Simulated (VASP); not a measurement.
# Li (Fm-3m) in VASP: further runs, part 2 of 2

VASP 6.6.1. The steps go on from the part before.

## Step 5: Single point, LDA

This run uses another cell than the first one, of 22.21 Å³/atom.

The input, INCAR:

```
SYSTEM = Li
ALGO     = Normal         ! electronic algorithm
EDIFF    = 1E-7           ! SCF threshold, eV
ENCUT    = 520            ! plane-wave cutoff, eV
ISIF     = 2              ! what is computed and relaxed
ISMEAR   = 0              ! smearing method
LASPH    = .TRUE.         ! aspherical terms in the spheres
LCHARG   = .TRUE.         ! write CHGCAR
LELF     = .TRUE.         ! ELF
LREAL    = .FALSE.        ! projectors in reciprocal space
LVHAR    = .TRUE.       
LWAVE    = .FALSE.        ! write WAVECAR
NBANDS   = 8              ! bands
NELM     = 80             ! most SCF steps
PREC     = Accurate       ! precision mode
SIGMA    = 0.1            ! smearing width, eV
```

The input, KPOINTS:

```
k-points
0
G
  11 11 11
  0 0 0
```

The input, POSCAR:

```
Li
1.0
    0.0000000000      2.2309770072      2.2309770072
    2.2309770072      0.0000000000      2.2309770072
    2.2309770072      2.2309770072      0.0000000000
Li
1
Direct
    0.0000000000      0.0000000000      0.0000000000
```

Potentials or basis: VASP PAW LDA potentials, release 64 (Li_sv).

Command:

```bash
$ cat potpaw_LDA.64/Li_sv/POTCAR > POTCAR
$ mpirun -np 1 vasp_std > vasp.out
```

OUTCAR:

```text
SYSTEM = Li
   EDIFF = 1E-7
   ENCUT = 520
   ISIF = 2
   ISMEAR = 0
   LASPH = .TRUE.
   LREAL = .FALSE.
   NELM = 80
   PREC = Accurate

 ion  position               nearest neighbor table
   1  0.000  0.000  0.000-

  LATTYP: Found a face centered cubic cell.
 ALAT       =     4.4619540144

  Lattice vectors:

 A1 = (   0.0000000000,   2.2309770072,   2.2309770072)
 A2 = (   2.2309770072,   0.0000000000,   2.2309770072)
 A3 = (   2.2309770072,   2.2309770072,   0.0000000000)

Analysis of symmetry for initial positions (statically):
=====================================================================
 Subroutine PRICEL returns:
 Original cell was already a primitive cell.

 Routine SETGRP: Setting up the symmetry group for a
 face centered cubic supercell.

 Subroutine GETGRP returns: Found 48 space group operations
 (whereof 48 operations were pure point group operations)
 out of a pool of 48 trial point group operations.

The static configuration has the point symmetry O_h .

Analysis of symmetry for dynamics (positions and initial velocities):
=====================================================================
 Subroutine PRICEL returns:
 Original cell was already a primitive cell.

 Routine SETGRP: Setting up the symmetry group for a
 face centered cubic supercell.

 Subroutine GETGRP returns: Found 48 space group operations
 (whereof 48 operations were pure point group operations)
 out of a pool of 48 trial point group operations.

The dynamic configuration has the point symmetry O_h .

 Subroutine INISYM returns: Found 48 space group operations
 (whereof 48 operations are pure point group operations),
 and found     1 'primitive' translations

----------------------------------------------------------------------------------------

                                     Primitive cell

  volume of cell :      22.2083

[... 101 lines left out ...]
   ISMEAR =     0;   SIGMA  =   0.10  broadening in eV -4-tet -1-fermi 0-gaus
   EFERMI_NEDOS =   21; number of points for ismear=-14 and -15
   IALGO  =     38    algorithm
   IMIX   =      4    mixing-type and parameters
     AMIX     =   0.40;   BMIX     =  1.00
     AMIX_MAG =   1.60;   BMIX_MAG =  1.00
  volume/ion in A,a.u.               =      22.21       149.87
  Fermi-wavevector in a.u.,A,eV,Ry     =   0.839995  1.587361  9.600162  0.705592
  Thomas-Fermi vector in A             =   1.954305
   LORBIT       =      0    0 simple, 1 ext, 2 COOP (PROOUT), +10 PAW based schemes
   GGA     = CA    functional components
   LHFCALC =     F    Hartree Fock is set to
   AEXX    =    0.0000 exact exchange contribution
   IVDW    =     0    specifies the selected vdW correction
   LEPSILON=     F    determine dielectric tensor
   LRPA    =     F    only Hartree local field effects (RPA)
 non-spin polarized calculation
 Gauss-broadening in eV      SIGMA  =   0.10
  energy-cutoff  :      520.00
  volume of cell :       22.21
 maximum number of plane-waves:       609
   NGX = 11   NGY = 11   NGZ = 11

 number of electron       3.0000011 magnetization

 Free energy of the ion-electron system (eV)
  ---------------------------------------------------
  ext. energy  EPLUGINS =         0.00000000
  ---------------------------------------------------
  free energy    TOTEN  =        -2.02477848 eV

  energy without entropy =       -2.02092767  energy(sigma->0) =       -2.02285308

 E-fermi :   0.4212     XC(G=0):  -6.9175

 val. band max:        0.3671008099   @ k =  -0.2727   0.2727   0.0000
 cond. band min:       0.4471648451   @ k =  -0.3636   0.1818   0.0000
 fundamental gap:      0.0800640352
 Fermi energy:         0.4212063206

 k-point     1 :       0.0000    0.0000    0.0000
  band No.  band energies     occupation
      1     -45.4351      2.00000
      2      -3.0263      2.00000
      3      13.5778      0.00000
      4      13.5778      0.00000
      5      13.5778      0.00000
      6      17.5644      0.00000
      7      17.5644      0.00000
      8      17.5644      0.00000
[... 243 lines left out ...]
 k-point    24 :      -0.1818    0.1818    0.0000
  band No.  band energies     occupation
      1     -45.4258      2.00000
      2      -1.5201      2.00000
      3       7.6925      0.00000
      4       9.4090      0.00000
      5      12.9137      0.00000
      6      16.2522      0.00000
      7      17.8447      0.00000
      8      18.3529      0.00000

 [... further k-points ...]
[... 5 lines left out ...]
  --------------------------------------------------------------------------------------
  -------------------------------------------------------------------------------------
  Total       -0.2610909     -0.2610909     -0.2610909      0.0000000      0.0000000      0.0000000
  in kB      -18.8359305    -18.8359305    -18.8359305      0.0000000      0.0000000      0.0000000
  external PRESSURE =     -18.8359305 kB  Pullay stress =       0.0000000 kB

 VOLUME and BASIS-vectors are now :
 -----------------------------------------------------------------------------
  energy-cutoff  :      520.00
  volume of cell :       22.21
      direct lattice vectors                 reciprocal lattice vectors
     0.000000000  2.230977007  2.230977007    -0.224117057  0.224117057  0.224117057
     2.230977007  0.000000000  2.230977007     0.224117057 -0.224117057  0.224117057
     2.230977007  2.230977007  0.000000000     0.224117057  0.224117057 -0.224117057

 POSITION                                       TOTAL-FORCE (eV/Angst)
 -----------------------------------------------------------------------------------
      0.00000      0.00000      0.00000         0.000000      0.000000      0.000000
 -----------------------------------------------------------------------------------
    total drift:                                0.000000      0.000000     -0.000000

  FREE ENERGIE OF THE ION-ELECTRON SYSTEM (eV)
  ---------------------------------------------------
  free  energy   TOTEN  =        -2.0247784785 eV

  energy  without entropy=       -2.0209276734  energy(sigma->0) =       -2.02285308
```

stdout:

```text
POSCAR found type information on POSCAR Li
 POSCAR found :  1 types and       1 ions
 scaLAPACK will be used
 LDA part: xc-table for (Slater(with rela. corr.)+CA(PZ))
 , standard interpolation
 POSCAR, INCAR and KPOINTS ok, starting setup
 FFT: planning ... GRIDC
 FFT: planning ... GRID_SOFT
 FFT: planning ... GRID
 WAVECAR not read
 entering main loop
```

It took 4.9 s on 1 thread of Intel Xeon Platinum 8488C (Sapphire Rapids), shared host; peak memory 0.11 GiB.

Results:

| Quantity | Value |
| --- | --- |
| Free energy | -2.0248 eV |
| Band gap on the k mesh | zero (an odd number of electrons rules out a gap without spin polarisation) |

Caveat: the cutoff is under 1.25 times the usual one of these potentials, so pressure, stress and relaxed cells hold a basis-set (Pulay) error.

## Step 6: Single point, LDA

This run uses another cell than the first one, of 23.06 Å³/atom.

The input, INCAR:

```
SYSTEM = Li
PREC     = Accurate       ! precision mode
ENCUT    = 520            ! plane-wave cutoff, eV
EDIFF    = 1E-6           ! SCF threshold, eV
ISMEAR   = 0              ! smearing method
SIGMA    = 0.1            ! smearing width, eV
LREAL    = .False.        ! projectors in reciprocal space
LASPH    = .True.         ! aspherical terms in the spheres
NELM     = 80             ! most SCF steps
ALGO     = Normal         ! electronic algorithm
ISIF     = 2              ! what is computed and relaxed
LWAVE    = .False.        ! write WAVECAR
LCHARG   = .False.        ! write CHGCAR
GGA      = CA             ! functional
NBANDS   = 8              ! bands
```

The input, KPOINTS:

```
regular mesh
0
Gamma
  11 11 11
  0 0 0
```

The input, POSCAR:

```
Li
1.0
    0.0000000000      2.2592202207      2.2592202207
    2.2592202207      0.0000000000      2.2592202207
    2.2592202207      2.2592202207      0.0000000000
Li
1
Direct
    0.0000000000      0.0000000000      0.0000000000
```

Potentials or basis: VASP PAW LDA potentials, release 64 (Li_sv).

Command:

```bash
$ cat potpaw_LDA.64/Li_sv/POTCAR > POTCAR
$ mpirun -np 1 vasp_std > vasp.out
```

Run time: 3.9 s. Hardware: 1 thread of Intel Xeon Platinum 8488C (Sapphire Rapids), shared host; peak memory 0.12 GiB.

It converged, with:

| Item | Value |
| --- | --- |
| Free energy | -2.0145 eV |
| Band gap on the k mesh | zero (an odd number of electrons rules out a gap without spin polarisation) |

Levels at points of the mesh, in eV from the Fermi level:
```csv
k point,band 1,band 2,band 3,band 4,band 5
"(0.00, 0.00, 0.00)",-45.92,-3.40,12.81,12.81,12.81
```

Caveat: the cutoff is under 1.25 times the usual one of these potentials, so pressure, stress and relaxed cells hold a basis-set (Pulay) error.

## Step 7: The runs side by side

```csv
cell,gap on the mesh (eV)
"a = 3.029 Å, angles 60.0°, 1 atom",none
"a = 3.072 Å, angles 60.0°, 1 atom",none
"a = 3.114 Å, angles 60.0°, 1 atom",none
"a = 3.155 Å, angles 60.0°, 1 atom",none
"a = 3.195 Å, angles 60.0°, 1 atom",none
```

Alike in all rows: task single point; level LDA; potentials or basis VASP PAW LDA potentials, release 64 (Li_sv); no spin polarisation; k mesh 11 × 11 × 11; cutoff (eV) 520; smearing gaussian 0.1 eV.

Caveats: the cutoff is under 1.25 times the usual one of these potentials, so pressure, stress and relaxed cells hold a basis-set (Pulay) error.

Absolute energies hang on the potentials; compare differences alone.
